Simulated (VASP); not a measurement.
# YS in VASP: a series of runs, part 2 of 2

VASP 6.6.1.

## (4) Single point, PBEsol (strain +0.040 along x and y, +0.040 along z)

Contents of INCAR:

```
SYSTEM = YS
PREC = Accurate ; ENCUT = 520
EDIFF = 1E-7 ; ISMEAR = 0
SIGMA = 0.15 ; LREAL = .False.
LASPH = .True. ; NELM = 100
ALGO = Normal ; ISIF = 2
LWAVE = .False. ; LCHARG = .True.
GGA = PS ; LELF = .True.
LVHAR = .True. ; NBANDS = 16
```

Contents of KPOINTS:

```
regular mesh
0
Gamma
  16 16 16
  0 0 0
```

Contents of POSCAR:

```
YS
1.0
    0.0000000000      2.8533960000      2.8533960000
    2.8533960000      0.0000000000      2.8533960000
    2.8533960000      2.8533960000      0.0000000000
Y S
1 1
Direct
    0.5000000000      0.5000000000      0.5000000000
    0.0000000000      0.0000000000      0.0000000000
```

Potentials or basis: VASP PAW PBE potentials, release 64 (Y_sv, S).

Run with:

```console
> cat potpaw_PBE.64/Y_sv/POTCAR potpaw_PBE.64/S/POTCAR > POTCAR
> mpirun -np 1 vasp_std > vasp.out
```

OUTCAR:

```text
SYSTEM = YS
   PREC = Accurate
   ENCUT = 520
   EDIFF = 1E-7
   ISMEAR = 0
   LREAL = .False.
   LASPH = .True.
   NELM = 100
   ISIF = 2
   GGA = PS

 ion  position               nearest neighbor table
   1  0.500  0.500  0.500-   2 2.85   2 2.85   2 2.85   2 2.85   2 2.85   2 2.85
   2  0.000  0.000  0.000-   1 2.85   1 2.85   1 2.85   1 2.85   1 2.85   1 2.85

  LATTYP: Found a face centered cubic cell.
 ALAT       =     5.7067920000

  Lattice vectors:

 A1 = (   0.0000000000,   2.8533960000,   2.8533960000)
 A2 = (   2.8533960000,   0.0000000000,   2.8533960000)
 A3 = (   2.8533960000,   2.8533960000,   0.0000000000)

Analysis of symmetry for initial positions (statically):
=====================================================================
 Subroutine PRICEL returns:
 Original cell was already a primitive cell.

 Routine SETGRP: Setting up the symmetry group for a
 face centered cubic supercell.

 Subroutine GETGRP returns: Found 48 space group operations
 (whereof 48 operations were pure point group operations)
 out of a pool of 48 trial point group operations.

The static configuration has the point symmetry O_h .

Analysis of symmetry for dynamics (positions and initial velocities):
=====================================================================
 Subroutine PRICEL returns:
 Original cell was already a primitive cell.

 Routine SETGRP: Setting up the symmetry group for a
 face centered cubic supercell.

 Subroutine GETGRP returns: Found 48 space group operations
 (whereof 48 operations were pure point group operations)
 out of a pool of 48 trial point group operations.

The dynamic configuration has the point symmetry O_h .

 Subroutine INISYM returns: Found 48 space group operations
 (whereof 48 operations are pure point group operations),
 and found     1 'primitive' translations

----------------------------------------------------------------------------------------

                                     Primitive cell

  volume of cell :      46.4640

  direct lattice vectors                    reciprocal lattice vectors
     0.000000000  2.853396000  2.853396000    -0.175229796  0.175229796  0.175229796
     2.853396000  0.000000000  2.853396000     0.175229796 -0.175229796  0.175229796
     2.853396000  2.853396000  0.000000000     0.175229796  0.175229796 -0.175229796

  length of vectors
     4.035311322  4.035311322  4.035311322     0.303506910  0.303506910  0.303506910

  position of ions in fractional coordinates (direct lattice)
     0.500000000  0.500000000  0.500000000
     0.000000000  0.000000000  0.000000000

  ion indices of the primitive-cell ions
   primitive index   ion index
                 1           1
                 2           2

----------------------------------------------------------------------------------------

 KPOINTS: regular mesh

Automatic generation of k-mesh.
 Grid dimensions read from file:
 generate k-points for:   16   16   16

 Generating k-lattice:

  Cartesian coordinates                     Fractional coordinates (reciprocal lattice)
    -0.010951862  0.010951862  0.010951862     0.062500000  0.000000000  0.000000000
     0.010951862 -0.010951862  0.010951862     0.000000000  0.062500000  0.000000000
     0.010951862  0.010951862 -0.010951862     0.000000000  0.000000000  0.062500000

  Length of vectors
     0.018969182  0.018969182  0.018969182

  Shift w.r.t. Gamma in fractional coordinates (k-lattice)
     0.000000000  0.000000000  0.000000000

 Subroutine IBZKPT returns following result:
 ===========================================

 Found    145 irreducible k-points:

 Following reciprocal coordinates:
            Coordinates               Weight
  0.000000  0.000000  0.000000      1.000000
  0.062500  0.000000  0.000000      8.000000
  0.125000  0.000000  0.000000      8.000000
  0.187500  0.000000  0.000000      8.000000
  0.250000  0.000000  0.000000      8.000000
  0.312500  0.000000  0.000000      8.000000
[... 16 lines left out ...]
 -0.125000  0.062500  0.000000     24.000000
 -0.062500  0.062500  0.000000     12.000000
 [... further k-points ...]
   k-points           NKPTS =    145   k-points in BZ     NKDIM =    145   number of bands    NBANDS=     16
   number of dos      NEDOS =    301   number of ions     NIONS =      2
   total plane-waves  NPLWV =  27000
   dimension x,y,z NGX =    30 NGY =   30 NGZ =   30
   dimension x,y,z NGXF=    60 NGYF=   60 NGZF=   60
   ions per type =               1   1
   NGX,Y,Z   is equivalent  to a cutoff of  12.36, 12.36, 12.36 a.u.
   NGXF,Y,Z  is equivalent  to a cutoff of  24.72, 24.72, 24.72 a.u.
 SYSTEM =  YS
   PREC   = accura    normal or accurate (medium, high low for compatibility)
   ISTART =      0    job   : 0-new  1-cont  2-samecut
   ICHARG =      2    charge: 1-file 2-atom 10-const
   ISPIN  =      1    spin polarized calculation?
   LNONCOLLINEAR =      F non collinear calculations
   LSORBIT =      F    spin-orbit coupling
   LASPH  =      T    aspherical Exc in radial PAW
   ENCUT  =  520.0 eV  38.22 Ry    6.18 a.u.   7.50  7.50  7.50*2*pi/ulx,y,z
   NELM   =    100;   NELMIN=  2; NELMDL= -5     # of ELM steps
   EDIFF  = 0.1E-06   stopping-criterion for ELM
   LREAL  =      F    real-space projection
   EDIFFG = 0.1E-05   stopping-criterion for IOM
   NSW    =      0    number of steps for IOM
   IBRION =     -1    ionic relax: 0-MD 1-quasi-New 2-CG
   NFREE  =      0    steps in history (QN), initial steepest desc. (CG)
   ISIF   =      2    stress and relaxation
   ISYM   =      2    0-nonsym 1-usesym 2-fastsym
   POTIM  = 0.5000    time-step for ionic-motion
   TEBEG  =    0.0;   TEEND  =   0.0 temperature during run
   PSTRESS=    0.0 pullay stress
   NELECT =      17.0000    total number of electrons
   NUPDOWN=      -1.0000    fix difference up-down
   EMIN   =  10.00;   EMAX   =-10.00  energy-range for DOS
   EFERMI =   0.00;   METHOD = LEGACY
   ISMEAR =     0;   SIGMA  =   0.15  broadening in eV -4-tet -1-fermi 0-gaus
   EFERMI_NEDOS =   21; number of points for ismear=-14 and -15
   IALGO  =     38    algorithm
   IMIX   =      4    mixing-type and parameters
     AMIX     =   0.40;   BMIX     =  1.00
     AMIX_MAG =   1.60;   BMIX_MAG =  1.00
  volume/ion in A,a.u.               =      23.23       156.78
  Fermi-wavevector in a.u.,A,eV,Ry     =   1.170898  2.212677 18.653619  1.371002
  Thomas-Fermi vector in A             =   2.307350
   LORBIT       =      0    0 simple, 1 ext, 2 COOP (PROOUT), +10 PAW based schemes
   GGA     = PS    functional components
   LHFCALC =     F    Hartree Fock is set to
   AEXX    =    0.0000 exact exchange contribution
   IVDW    =     0    specifies the selected vdW correction
   LEPSILON=     F    determine dielectric tensor
   LRPA    =     F    only Hartree local field effects (RPA)
 non-spin polarized calculation
 Gauss-broadening in eV      SIGMA  =   0.15
  energy-cutoff  :      520.00
  volume of cell :       46.46
 maximum number of plane-waves:      1283
   NGX = 15   NGY = 15   NGZ = 15

 number of electron      17.0000002 magnetization

 Free energy of the ion-electron system (eV)
  ---------------------------------------------------
  ext. energy  EPLUGINS =         0.00000000
  ---------------------------------------------------
  free energy    TOTEN  =       -15.27216027 eV

  energy without entropy =      -15.26106564  energy(sigma->0) =      -15.26661295

 E-fermi :   5.9035     XC(G=0): -10.1567

 val. band max:        5.8879785918   @ k =   0.3750   0.1250   0.0000
 cond. band min:       5.9492990982   @ k =   0.0625   0.0625   0.0000
 fundamental gap:      0.0613205065
 Fermi energy:         5.9034805019

 k-point     1 :       0.0000    0.0000    0.0000
  band No.  band energies     occupation
      1     -37.7896      2.00000
      2     -17.7331      2.00000
      3     -17.7331      2.00000
      4     -17.7331      2.00000
      5      -8.8358      2.00000
      6       2.4696      2.00000
[... 8 lines left out ...]
     15      12.4587      0.00000
     16      17.3932      0.00000

 k-point     2 :       0.0625    0.0000    0.0000
  band No.  band energies     occupation
      1     -37.7890      2.00000
      2     -17.7438      2.00000
      3     -17.7340      2.00000
      4     -17.7340      2.00000
      5      -8.8024      2.00000
      6       2.2508      2.00000
[... 8 lines left out ...]
     15      12.6176      0.00000
     16      16.9874      0.00000
[... 387 lines left out ...]
      5      -8.6382      2.00000
      6       1.3880      2.00000
[... 8 lines left out ...]
     15      13.3147      0.00000
     16      15.4177      0.00000

 k-point    24 :      -0.0625    0.0625    0.0000
  band No.  band energies     occupation
      1     -37.7880      2.00000
      2     -17.7588      2.00000
      3     -17.7392      2.00000
      4     -17.7336      2.00000
      5      -8.7489      2.00000
      6       1.9106      2.00000
[... 8 lines left out ...]
     15      12.8661      0.00000
     16      16.3673      0.00000

 [... further k-points ...]
[... 5 lines left out ...]
  --------------------------------------------------------------------------------------
  -------------------------------------------------------------------------------------
  Total       -2.9771966     -2.9771966     -2.9771966     -0.0000000      0.0000000      0.0000000
  in kB     -102.6601664   -102.6601664   -102.6601664     -0.0000000      0.0000000      0.0000000
  external PRESSURE =    -102.6601664 kB  Pullay stress =       0.0000000 kB

 VOLUME and BASIS-vectors are now :
 -----------------------------------------------------------------------------
  energy-cutoff  :      520.00
  volume of cell :       46.46
      direct lattice vectors                 reciprocal lattice vectors
     0.000000000  2.853396000  2.853396000    -0.175229796  0.175229796  0.175229796
     2.853396000  0.000000000  2.853396000     0.175229796 -0.175229796  0.175229796
     2.853396000  2.853396000  0.000000000     0.175229796  0.175229796 -0.175229796

 POSITION                                       TOTAL-FORCE (eV/Angst)
 -----------------------------------------------------------------------------------
      2.85340      2.85340      2.85340        -0.000000     -0.000000     -0.000000
      0.00000      0.00000      0.00000         0.000000      0.000000      0.000000
 -----------------------------------------------------------------------------------
    total drift:                                0.000000     -0.000000      0.000000

  FREE ENERGIE OF THE ION-ELECTRON SYSTEM (eV)
  ---------------------------------------------------
  free  energy   TOTEN  =       -15.2721602691 eV

  energy  without entropy=      -15.2610656405  energy(sigma->0) =      -15.26661295
```

It took 3.4 min on 1 thread of Intel Xeon 8259CL, shared host; peak memory 0.27 GiB.

What came out:

```
Free energy            : -15.2722 eV
Pressure               : -10.3 GPa
Band gap on the k mesh : zero (an odd number of electrons rules out a gap without spin polarisation)
```

Caveat: the cell differs from its parent crystal (strain +0.040 along x and y, +0.040 along z); the cell stands under tension; the PAW data sets were made with another functional, which shifts forces and pressure a little.

## (5) Single point, PBEsol (strain +0.080 along x and y, +0.080 along z)

Contents of INCAR:

```
  ALGO = Normal
  EDIFF = 1E-6
  ENCUT = 520
  GGA = PS
  ISIF = 2
  ISMEAR = 0
  LASPH = T
  LCHARG = F
  LREAL = F
  LWAVE = F
  NBANDS = 16
  NELM = 100
  PREC = Accurate
  SIGMA = 0.15
```

Contents of KPOINTS:

```
k-points
0
Gamma
  16 16 16
```

Contents of POSCAR:

```
YS
1.0
    0.0000000000      2.9631420000      2.9631420000
    2.9631420000      0.0000000000      2.9631420000
    2.9631420000      2.9631420000      0.0000000000
Y S
1 1
Direct
    0.5000000000      0.5000000000      0.5000000000
    0.0000000000      0.0000000000      0.0000000000
```

Run with:

```console
> cat potpaw_PBE.64/Y_sv/POTCAR potpaw_PBE.64/S/POTCAR > POTCAR
> mpirun -np 1 vasp_std > vasp.out
```

It took 1.8 min on 1 thread of Intel Xeon 8259CL, shared host; peak memory 0.28 GiB.

It converged, with:

| Item | Value |
| --- | --- |
| Free energy | -14.8286 eV |
| Pressure | -14.6 GPa |
| Band gap on the k mesh | zero (an odd number of electrons rules out a gap without spin polarisation) |

Levels at points of the mesh, in eV from the Fermi level:
```
           k point  band 6  band 7  band 8  band 9  band 10  band 11  band 12  band 13
(0.00, 0.00, 0.00)   -3.40   -3.40   -3.40   -0.25    -0.08    -0.08    -0.08     0.55
(0.50, 0.00, 0.00)   -6.32   -4.68   -4.68    1.51     1.83     1.99     1.99     4.45
(0.50, 0.50, 0.00)   -5.27   -4.04   -4.04   -1.75     1.47     1.81     2.68     2.74
```

Caveat: the cell differs from its parent crystal (strain +0.080 along x and y, +0.080 along z); the cell stands under tension; the PAW data sets were made with another functional, which shifts forces and pressure a little.

## (6) Single point, PBEsol (strain -0.080 along x and y, -0.040 along z)

Contents of INCAR:

```
SYSTEM = YS
PREC = Accurate ; ENCUT = 520
EDIFF = 1E-6 ; ISMEAR = 0
SIGMA = 0.15 ; LREAL = .False.
LASPH = .True. ; NELM = 100
ALGO = Normal ; ISIF = 2
LWAVE = .False. ; LCHARG = .False.
GGA = PS ; NBANDS = 16
```

Contents of KPOINTS:

```
Automatic mesh
0
Gamma
  16 16 16
  0 0 0
```

Contents of POSCAR:

```
YS
1.0
    0.0000000000      2.5241580000      2.6339040000
    2.5241580000      0.0000000000      2.6339040000
    2.5241580000      2.5241580000      0.0000000000
Y S
1 1
Direct
    0.5000000000      0.5000000000      0.5000000000
    0.0000000000      0.0000000000      0.0000000000
```

Potentials or basis: VASP PAW PBE potentials, release 64 (Y_sv, S).

Run with:

```console
> cat potpaw_PBE.64/Y_sv/POTCAR potpaw_PBE.64/S/POTCAR > POTCAR
> mpirun -np 1 vasp_std > vasp.out
```

Run time: 3.8 min. Hardware: 1 thread of Intel Xeon 8259CL, shared host; peak memory 0.34 GiB.

It converged, with:

```yaml
Free_energy: -14.8552 eV
Pressure: 30.7 GPa
Band_gap_on_the_k_mesh: zero (an odd number of electrons rules out a gap without spin polarisation)
```

Stress tensor (GPa, compression positive):
```
37.61  0.00  0.00
 0.00 37.61  0.00
 0.00  0.00 17.02
```

Levels at points of the mesh, in eV from the Fermi level:
| k point | band 7 | band 8 | band 9 | band 10 | band 11 | band 12 |
| --- | --- | --- | --- | --- | --- | --- |
| (0.00, 0.00, 0.00) | -3.07 | -3.07 | -0.70 | -0.19 | -0.19 | 0.47 |
| (0.50, 0.00, 0.00) | -5.77 | -5.75 | 2.52 | 3.58 | 3.69 | 3.86 |
| (0.50, 0.50, 0.00) | -3.68 | -3.68 | -3.05 | 2.21 | 4.74 | 5.08 |
| (0.50, 0.00, 0.50) | -4.02 | -3.78 | -3.05 | 2.38 | 4.67 | 4.72 |

Caveat: the cell differs from its parent crystal (strain -0.080 along x and y, -0.040 along z); the stress differs along the axes, from 17 to 38 GPa; the PAW data sets were made with another functional, which shifts forces and pressure a little.

## (7) Summary

| cell | gap on the mesh (eV) | pressure (GPa) |
| --- | --- | --- |
| a = 3.570 Å, angles 60.0°, 2 atoms | none | 40.0 |
| a = 3.725 Å, angles 60.0°, 2 atoms | none | 13.9 |
| a = 4.035 Å, angles 60.0°, 2 atoms | none | -10.3 |
| a = 4.191 Å, angles 60.0°, 2 atoms | none | -14.6 |
| a = 3.648, b = 3.648, c = 3.570 Å, angles 60.7, 60.7, 58.6°, 2 atoms | none | 30.7 |

Alike in all rows: task single point; level PBEsol; potentials or basis VASP PAW PBE potentials, release 64 (Y_sv, S); no spin polarisation; k mesh 16 × 16 × 16; cutoff (eV) 520; smearing gaussian 0.15 eV.

Caveats: the PAW data sets were made with another functional, which shifts forces and pressure a little; the cell stands under pressure (at least some runs); the cell stands under tension (at least some runs); the stress differs along the axes, from 17 to 38 GPa (at least some runs).

Total energies depend on the potentials used, so only differences within one code and one set of settings carry meaning.

The gap in the log of VASP goes by the Fermi energy; the results here count the filled bands.